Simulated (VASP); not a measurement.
# TaO2 (P4_2/mnm) in VASP: further runs

TaO2 is run at these levels: PBEsol; tasks: relaxation of cell and atoms.

Everything below comes from runs of VASP 6.6.1. Logs are shortened: lines on timing, memory, paths and dates and some standing lists are left out, and cuts for length are marked.

## 1. The cell of the first run

It takes space group P4_2/mnm (No. 136, tetragonal). The conventional cell has a = 5.007 Å, b = 5.007 Å, c = 2.876 Å, α = 90.00°, β = 90.00°, γ = 90.00°. Within 2.7 Å of Ta (site symmetry mmm) lie 6 O at 2.02 to 2.09 Å. Within 2.7 Å of O (site symmetry m2m) lie 3 Ta at 2.02 to 2.09 Å.

## 2. Relaxation of cell and atoms, PBEsol

INCAR

```
SYSTEM = TaO2
PREC = Accurate
ENCUT = 600
EDIFF = 1E-7
ISMEAR = 0
SIGMA = 0.1
LREAL = .False.
LASPH = .True.
NELM = 100
ALGO = Normal
ISIF = 3
LWAVE = .False.
LCHARG = .False.
GGA = PS
IBRION = 2
NSW = 80
EDIFFG = -0.01
```

KPOINTS

```
regular mesh
0
Gamma
  4 4 6
  0 0 0
```

POSCAR

```
TaO2
1.0
    5.0071460000      0.0000000000      0.0000000000
    0.0000000000      5.0071460000      0.0000000000
    0.0000000000      0.0000000000      2.8761010000
Ta O
2 4
Direct
    0.0000000000      0.0000000000      0.5000000000
    0.5000000000      0.5000000000      0.0000000000
    0.7147240000      0.2852760000      0.5000000000
    0.2852760000      0.7147240000      0.5000000000
    0.2147240000      0.2147240000      0.0000000000
    0.7852760000      0.7852760000      0.0000000000
```

Potentials or basis: VASP PAW PBE potentials, release 64 (Ta_pv, O).

Launch:

```console
> cat potpaw_PBE.64/Ta_pv/POTCAR potpaw_PBE.64/O/POTCAR > POTCAR
> mpirun -np 1 vasp_std > vasp.out
```

OUTCAR:

```text
SYSTEM = TaO2
   PREC = Accurate
   ENCUT = 600
   EDIFF = 1E-7
   ISMEAR = 0
   LREAL = .False.
   LASPH = .True.
   NELM = 100
   ISIF = 3
   GGA = PS
   IBRION = 2
   NSW = 80
   EDIFFG = -0.01

 ion  position               nearest neighbor table
   1  0.000  0.000  0.500-   3 2.02   4 2.02   5 2.09   6 2.09   5 2.09   6 2.09
   2  0.500  0.500  0.000-   5 2.02   6 2.02   3 2.09   4 2.09   3 2.09   4 2.09
   3  0.715  0.285  0.500-   1 2.02   2 2.09   2 2.09
   4  0.285  0.715  0.500-   1 2.02   2 2.09   2 2.09
   5  0.215  0.215  0.000-   2 2.02   1 2.09   1 2.09
   6  0.785  0.785  0.000-   2 2.02   1 2.09   1 2.09

  LATTYP: Found a simple tetragonal cell.
 ALAT       =     5.0071460000
 C/A-ratio  =     0.5743992686

  Lattice vectors:

 A1 = (   5.0071460000,   0.0000000000,   0.0000000000)
 A2 = (   0.0000000000,   5.0071460000,   0.0000000000)
 A3 = (   0.0000000000,   0.0000000000,   2.8761010000)

Analysis of symmetry for initial positions (statically):
=====================================================================
 Subroutine PRICEL returns:
 Original cell was already a primitive cell.

 Routine SETGRP: Setting up the symmetry group for a
 simple tetragonal supercell.

 Subroutine GETGRP returns: Found 16 space group operations
 (whereof  8 operations were pure point group operations)
 out of a pool of 16 trial point group operations.

The static configuration has the point symmetry D_2h.
 The point group associated with its full space group is D_4h.

Analysis of symmetry for dynamics (positions and initial velocities):
=====================================================================
 Subroutine PRICEL returns:
 Original cell was already a primitive cell.

 Routine SETGRP: Setting up the symmetry group for a
 simple tetragonal supercell.

 Subroutine GETGRP returns: Found 16 space group operations
 (whereof  8 operations were pure point group operations)
 out of a pool of 16 trial point group operations.

The dynamic configuration has the point symmetry D_2h.
 The point group associated with its full space group is D_4h.

 Subroutine INISYM returns: Found 16 space group operations
 (whereof  8 operations are pure point group operations),
 and found     1 'primitive' translations

----------------------------------------------------------------------------------------

                                     Primitive cell

  volume of cell :      72.1082

  direct lattice vectors                    reciprocal lattice vectors
     5.007146000  0.000000000  0.000000000     0.199714568  0.000000000  0.000000000
     0.000000000  5.007146000  0.000000000     0.000000000  0.199714568  0.000000000
     0.000000000  0.000000000  2.876101000     0.000000000  0.000000000  0.347692936

  length of vectors
     5.007146000  5.007146000  2.876101000     0.199714568  0.199714568  0.347692936

  position of ions in fractional coordinates (direct lattice)
     0.000000000  0.000000000  0.500000000
     0.500000000  0.500000000  0.000000000
     0.714724000  0.285276000  0.500000000
     0.285276000  0.714724000  0.500000000
     0.214724000  0.214724000  0.000000000
     0.785276000  0.785276000  0.000000000

  ion indices of the primitive-cell ions
   primitive index   ion index
                 1           1
                 2           2
                 3           3
                 4           4
                 5           5
                 6           6

----------------------------------------------------------------------------------------

 KPOINTS: regular mesh

Automatic generation of k-mesh.
 Grid dimensions read from file:
 generate k-points for:    4    4    6

 Generating k-lattice:

  Cartesian coordinates                     Fractional coordinates (reciprocal lattice)
     0.049928642  0.000000000  0.000000000     0.250000000  0.000000000  0.000000000
     0.000000000  0.049928642  0.000000000     0.000000000  0.250000000  0.000000000
     0.000000000  0.000000000  0.057948823     0.000000000  0.000000000  0.166666667

  Length of vectors
     0.049928642  0.049928642  0.057948823

  Shift w.r.t. Gamma in fractional coordinates (k-lattice)
     0.000000000  0.000000000  0.000000000

 Subroutine IBZKPT returns following result:
 ===========================================

 Found     24 irreducible k-points:

 Following reciprocal coordinates:
            Coordinates               Weight
  0.000000  0.000000  0.000000      1.000000
  0.250000  0.000000  0.000000      4.000000
  0.500000  0.000000  0.000000      2.000000
  0.250000  0.250000  0.000000      4.000000
  0.500000  0.250000  0.000000      4.000000
  0.500000  0.500000  0.000000      1.000000
[... 16 lines left out ...]
  0.500000  0.250000  0.500000      4.000000
  0.500000  0.500000  0.500000      1.000000
   k-points           NKPTS =     24   k-points in BZ     NKDIM =     24   number of bands    NBANDS=     27
   number of dos      NEDOS =    301   number of ions     NIONS =      6
   total plane-waves  NPLWV =  38400
   dimension x,y,z NGX =    40 NGY =   40 NGZ =   24
   dimension x,y,z NGXF=    80 NGYF=   80 NGZF=   48
   ions per type =               2   4
   NGX,Y,Z   is equivalent  to a cutoff of  13.28, 13.28, 13.87 a.u.
   NGXF,Y,Z  is equivalent  to a cutoff of  26.56, 26.56, 27.75 a.u.
 SYSTEM =  TaO2
   PREC   = accura    normal or accurate (medium, high low for compatibility)
   ISTART =      0    job   : 0-new  1-cont  2-samecut
   ICHARG =      2    charge: 1-file 2-atom 10-const
   ISPIN  =      1    spin polarized calculation?
   LNONCOLLINEAR =      F non collinear calculations
   LSORBIT =      F    spin-orbit coupling
   LASPH  =      T    aspherical Exc in radial PAW
   ENCUT  =  600.0 eV  44.10 Ry    6.64 a.u.  10.00 10.00  5.74*2*pi/ulx,y,z
   NELM   =    100;   NELMIN=  2; NELMDL= -5     # of ELM steps
   EDIFF  = 0.1E-06   stopping-criterion for ELM
   LREAL  =      F    real-space projection
   EDIFFG = -.1E-01   stopping-criterion for IOM
   NSW    =     80    number of steps for IOM
   IBRION =      2    ionic relax: 0-MD 1-quasi-New 2-CG
   NFREE  =      1    steps in history (QN), initial steepest desc. (CG)
   ISIF   =      3    stress and relaxation
   ISYM   =      2    0-nonsym 1-usesym 2-fastsym
   POTIM  = 0.5000    time-step for ionic-motion
   TEBEG  =    0.0;   TEEND  =   0.0 temperature during run
   PSTRESS=    0.0 pullay stress
   NELECT =      46.0000    total number of electrons
   NUPDOWN=      -1.0000    fix difference up-down
   EMIN   =  10.00;   EMAX   =-10.00  energy-range for DOS
   EFERMI =   0.00;   METHOD = LEGACY
   ISMEAR =     0;   SIGMA  =   0.10  broadening in eV -4-tet -1-fermi 0-gaus
   EFERMI_NEDOS =   21; number of points for ismear=-14 and -15
   IALGO  =     38    algorithm
   IMIX   =      4    mixing-type and parameters
     AMIX     =   0.40;   BMIX     =  1.00
     AMIX_MAG =   1.60;   BMIX_MAG =  1.00
  volume/ion in A,a.u.               =      12.02        81.10
  Fermi-wavevector in a.u.,A,eV,Ry     =   1.409286  2.663165 27.022366  1.986088
  Thomas-Fermi vector in A             =   2.531358
   LORBIT       =      0    0 simple, 1 ext, 2 COOP (PROOUT), +10 PAW based schemes
   GGA     = PS    functional components
   LHFCALC =     F    Hartree Fock is set to
   AEXX    =    0.0000 exact exchange contribution
   IVDW    =     0    specifies the selected vdW correction
   LEPSILON=     F    determine dielectric tensor
   LRPA    =     F    only Hartree local field effects (RPA)
 conjugate gradient relaxation of ions
 non-spin polarized calculation
 Gauss-broadening in eV      SIGMA  =   0.10
  energy-cutoff  :      600.00
  volume of cell :       72.11
 maximum number of plane-waves:      2448
   NGX = 21   NGY = 21   NGZ = 11

--------------------------------------- Ionic step        1  -------------------------------------------

 number of electron      45.9999994 magnetization

 Free energy of the ion-electron system (eV)
  ---------------------------------------------------
  ext. energy  EPLUGINS =         0.00000000
  ---------------------------------------------------
  free energy    TOTEN  =       -61.66063577 eV

  energy without entropy =      -61.64316962  energy(sigma->0) =      -61.65190269

------------------------ aborting loop because EDIFF is reached ----------------------------------------

  FORCE on cell =-STRESS in cart. coord.  units (eV):
  Direction    XX          YY          ZZ          XY          YZ          ZX
  --------------------------------------------------------------------------------------
  -------------------------------------------------------------------------------------
  Total       -3.3384892     -3.3384892     -3.3496592      0.0000000      0.0000000      0.0000000
  in kB      -74.1781363    -74.1781363    -74.4263235      0.0000000      0.0000000      0.0000000
  external PRESSURE =     -74.2608654 kB  Pullay stress =       0.0000000 kB

 VOLUME and BASIS-vectors are now :
 -----------------------------------------------------------------------------
  energy-cutoff  :      600.00
  volume of cell :       72.11
      direct lattice vectors                 reciprocal lattice vectors
     5.007146000  0.000000000  0.000000000     0.199714568  0.000000000  0.000000000
     0.000000000  5.007146000  0.000000000     0.000000000  0.199714568  0.000000000
     0.000000000  0.000000000  2.876101000     0.000000000  0.000000000  0.347692936

 POSITION                                       TOTAL-FORCE (eV/Angst)
 -----------------------------------------------------------------------------------
      0.00000      0.00000      1.43805         0.000000      0.000000     -0.000000
      2.50357      2.50357      0.00000         0.000000      0.000000     -0.000000
      3.57873      1.42842      1.43805        -0.046708      0.046708     -0.000000
      1.42842      3.57873      1.43805         0.046708     -0.046708     -0.000000
      1.07515      1.07515      0.00000        -0.046708     -0.046708      0.000000
      3.93199      3.93199      0.00000         0.046708      0.046708     -0.000000
 -----------------------------------------------------------------------------------
    total drift:                               -0.000000      0.000000      0.000000
[... 110 lines left out ...]
 POSITION                                       TOTAL-FORCE (eV/Angst)
 -----------------------------------------------------------------------------------
      0.00000      0.00000      1.42438         0.000000      0.000000      0.000000
      2.47985      2.47985      2.84876         0.000000      0.000000      0.000000
      3.54407      1.41563      1.42438         0.004043     -0.004043     -0.000000
      1.41563      3.54407      1.42438        -0.004043      0.004043      0.000000
      1.06422      1.06422      0.00000         0.004043      0.004043      0.000000
      3.89549      3.89549      2.84876        -0.004043     -0.004043     -0.000000
 -----------------------------------------------------------------------------------
    total drift:                                0.000000     -0.000000      0.000000

  FREE ENERGIE OF THE ION-ELECTRON SYSTEM (eV)
  ---------------------------------------------------
  free  energy   TOTEN  =       -61.7089798011 eV

  energy  without entropy=      -61.6919456573  energy(sigma->0) =      -61.70046273

--------------------------------------- Ionic step        5  -------------------------------------------

 number of electron      45.9999994 magnetization

 Free energy of the ion-electron system (eV)
  ---------------------------------------------------
  ext. energy  EPLUGINS =         0.00000000
  ---------------------------------------------------
  free energy    TOTEN  =       -61.70899225 eV

  energy without entropy =      -61.69186524  energy(sigma->0) =      -61.70042875

 E-fermi :   5.5174     XC(G=0): -11.7097

 val. band max:        5.4709279886   @ k =   0.2500   0.2500   0.5000
 cond. band min:       5.5794640669   @ k =   0.5000   0.0000   0.3333
 fundamental gap:      0.1085360783
 Fermi energy:         5.5173955188

 k-point     1 :       0.0000    0.0000    0.0000
  band No.  band energies     occupation
      1     -30.9101      2.00000
      2     -30.9101      2.00000
      3     -30.5588      2.00000
      4     -30.5588      2.00000
      5     -30.1513      2.00000
      6     -30.1214      2.00000
[... 19 lines left out ...]
     26       7.3288      0.00000
     27       7.3288      0.00000
[... 701 lines left out ...]
 VOLUME and BASIS-vectors are now :
 -----------------------------------------------------------------------------
  energy-cutoff  :      600.00
  volume of cell :       70.07
      direct lattice vectors                 reciprocal lattice vectors
     4.958799124  0.000000000  0.000000000     0.201661728 -0.000000000  0.000000000
     0.000000000  4.958799124  0.000000000    -0.000000000  0.201661728  0.000000000
     0.000000000  0.000000000  2.849719721     0.000000000  0.000000000  0.350911703

 POSITION                                       TOTAL-FORCE (eV/Angst)
 -----------------------------------------------------------------------------------
      0.00000      0.00000      1.42486         0.000000     -0.000000      0.000000
      2.47940      2.47940      0.00000         0.000000     -0.000000      0.000000
      3.54359      1.41521      1.42486        -0.002555      0.002555      0.000000
      1.41521      3.54359      1.42486         0.002555     -0.002555     -0.000000
      1.06419      1.06419      0.00000        -0.002555     -0.002555     -0.000000
      3.89461      3.89461      0.00000         0.002555      0.002555      0.000000
 -----------------------------------------------------------------------------------
    total drift:                                0.000000      0.000000      0.000000

  FREE ENERGIE OF THE ION-ELECTRON SYSTEM (eV)
  ---------------------------------------------------
  free  energy   TOTEN  =       -61.7089922531 eV

  energy  without entropy=      -61.6918652398  energy(sigma->0) =      -61.70042875

 reached required accuracy - stopping structural energy minimisation
```

Wall time 2.5 min (1 thread of Intel Xeon 8259CL, shared host); peak memory 0.23 GiB.

What came out:

```
Free energy                           : -61.7090 eV
Relaxed volume                        : 11.68 Å³/atom
Relaxed cell                          : a = 4.959 Å, b = 4.959 Å, c = 2.850 Å, α = 90.00°, β = 90.00°, γ = 90.00°
Space group after relaxing (to 0.1 Å) : P4_2/mnm (No. 136)
Energy gained by relaxing             : 8.1 meV/atom
Ionic steps                           : 5
Pressure after relaxing               : 0.0 GPa
Largest force after relaxing          : 0.004 eV/Å
Band gap on the k mesh                : zero (bands 23 and 24 overlap by 2.77 eV)
```

Forces on the atoms (eV/Å):
```
Ta   0.000  0.000  0.000
Ta   0.000  0.000  0.000
O   -0.003  0.003  0.000
O    0.003 -0.003  0.000
O   -0.003 -0.003  0.000
O    0.003  0.003  0.000
```

The path:
| step | energy change (eV) | largest force (eV/Å) | pressure (GPa) | volume (Å³) |
| --- | --- | --- | --- | --- |
| 1 | 0.0000 | 0.0661 | -7.43 | 72.11 |
| 2 | 0.1319 | 0.1731 | 16.64 | 66.45 |
| 3 | -0.0483 | 0.0040 | -0.13 | 70.12 |
| 4 | -0.0483 | 0.0057 | 0.03 | 70.08 |
| 5 | -0.0484 | 0.0036 | 0.03 | 70.07 |

Final structure:
```
Ta O
1.0
     4.95880    0.00000    0.00000
     0.00000    4.95880    0.00000
     0.00000    0.00000    2.84972
Ta O
2 4
Direct
  0.00000 0.00000 0.50000
  0.50000 0.50000 0.00000
  0.71461 0.28539 0.50000
  0.28539 0.71461 0.50000
  0.21461 0.21461 0.00000
  0.78539 0.78539 0.00000
```

Caveat: the k points lie up to 0.37 Å⁻¹ apart in the final cell, too coarse for converged energies and pressures of a metal; the PAW data sets were made with another functional, which shifts forces and pressure a little; spin-orbit coupling is left out, which moves the levels of the heavy elements.

## 3. Relaxation of cell and atoms, PBEsol

INCAR

```
PREC = Accurate
ENCUT = 600
EDIFF = 1E-6
ISMEAR = 0
SIGMA = 0.1
LREAL = F
LASPH = T
NELM = 80
ALGO = Normal
ISIF = 3
LWAVE = F
LCHARG = F
GGA = PS
IBRION = 2
NSW = 80
EDIFFG = -0.01
```

KPOINTS

```
regular mesh
0
Gamma
  6 6 8
```

POSCAR is that of step 2.

Potentials or basis: VASP PAW PBE potentials, release 64 (Ta_pv, O).

Launch:

```console
> cat potpaw_PBE.64/Ta_pv/POTCAR potpaw_PBE.64/O/POTCAR > POTCAR
> mpirun -np 1 vasp_std > vasp.out
```

Run time: 4.8 min. Hardware: 1 thread of Intel Xeon 8259CL, shared host; peak memory 0.26 GiB.

Results (log left out):

```
Free energy                           : -61.8171 eV
Relaxed volume                        : 11.66 Å³/atom
Relaxed cell                          : a = 4.960 Å, b = 4.960 Å, c = 2.844 Å, α = 90.00°, β = 90.00°, γ = 90.00°
Space group after relaxing (to 0.1 Å) : P4_2/mnm (No. 136)
Energy gained by relaxing             : 9.7 meV/atom
Ionic steps                           : 6
Pressure after relaxing               : 0.0 GPa
Largest force after relaxing          : 0.004 eV/Å
Band gap on the k mesh                : zero (bands 23 and 24 overlap by 2.79 eV)
```

Forces in eV/Å, atoms in the order of the input:
```
Ta   0.000  0.000  0.000
Ta   0.000  0.000  0.000
O   -0.003  0.003  0.000
O    0.003 -0.003  0.000
O   -0.003 -0.003  0.000
O    0.003  0.003  0.000
```

Stress tensor (GPa, compression positive):
```
-0.02  0.00  0.00
 0.00 -0.02  0.00
 0.00  0.00  0.12
```

The path:
```tsv
step	energy change (eV)	largest force (eV/Å)	pressure (GPa)	volume (Å³)
1	0.0000	0.2155	-8.01	72.11
2	0.1627	0.3717	18.61	66.02
3	-0.0578	0.0541	-0.10	69.97
4	-0.0578	0.0505	0.07	69.93
5	-0.0580	0.0081	0.02	69.96
6	-0.0580	0.0043	0.03	69.95
```

Final structure:
```xyz
6
Lattice="4.9597 0.0000 0.0000 0.0000 4.9597 0.0000 0.0000 0.0000 2.8437" Properties=species:S:1:pos:R:3 pbc="T T T"
Ta    0.0000    0.0000    1.4218
Ta    2.4798    2.4798    0.0000
O     3.5411    1.4185    1.4218
O     1.4185    3.5411    1.4218
O     1.0613    1.0613    0.0000
O     3.8983    3.8983    0.0000
```

Levels at points of the mesh, in eV from the Fermi level:
| k point | band 19 | band 20 | band 21 | band 22 | band 23 | band 24 | band 25 | band 26 | band 27 |
| --- | --- | --- | --- | --- | --- | --- | --- | --- | --- |
| (0.00, 0.00, 0.00) | -3.95 | -3.95 | -3.65 | -3.16 | -1.77 | -1.39 | 0.48 | 1.81 | 1.81 |
| (0.50, 0.00, 0.00) | -4.38 | -4.38 | -3.90 | -3.90 | -0.78 | -0.78 | 2.34 | 2.34 | 2.62 |
| (0.50, 0.50, 0.00) | -4.69 | -4.69 | -3.99 | -3.99 | -1.61 | -1.61 | 1.87 | 1.87 | 2.76 |
| (0.00, 0.00, 0.50) | -5.44 | -5.44 | -4.42 | -4.42 | 1.18 | 1.18 | 1.64 | 1.64 | 4.40 |
| (0.50, 0.00, 0.50) | -5.03 | -5.03 | -4.25 | -4.25 | -0.54 | -0.54 | 2.25 | 2.25 | 4.40 |
| (0.50, 0.50, 0.50) | -4.63 | -4.63 | -3.84 | -3.84 | 0.68 | 0.68 | 1.13 | 1.13 | 4.41 |

Caveat: the PAW data sets were made with another functional, which shifts forces and pressure a little; spin-orbit coupling is left out, which moves the levels of the heavy elements.
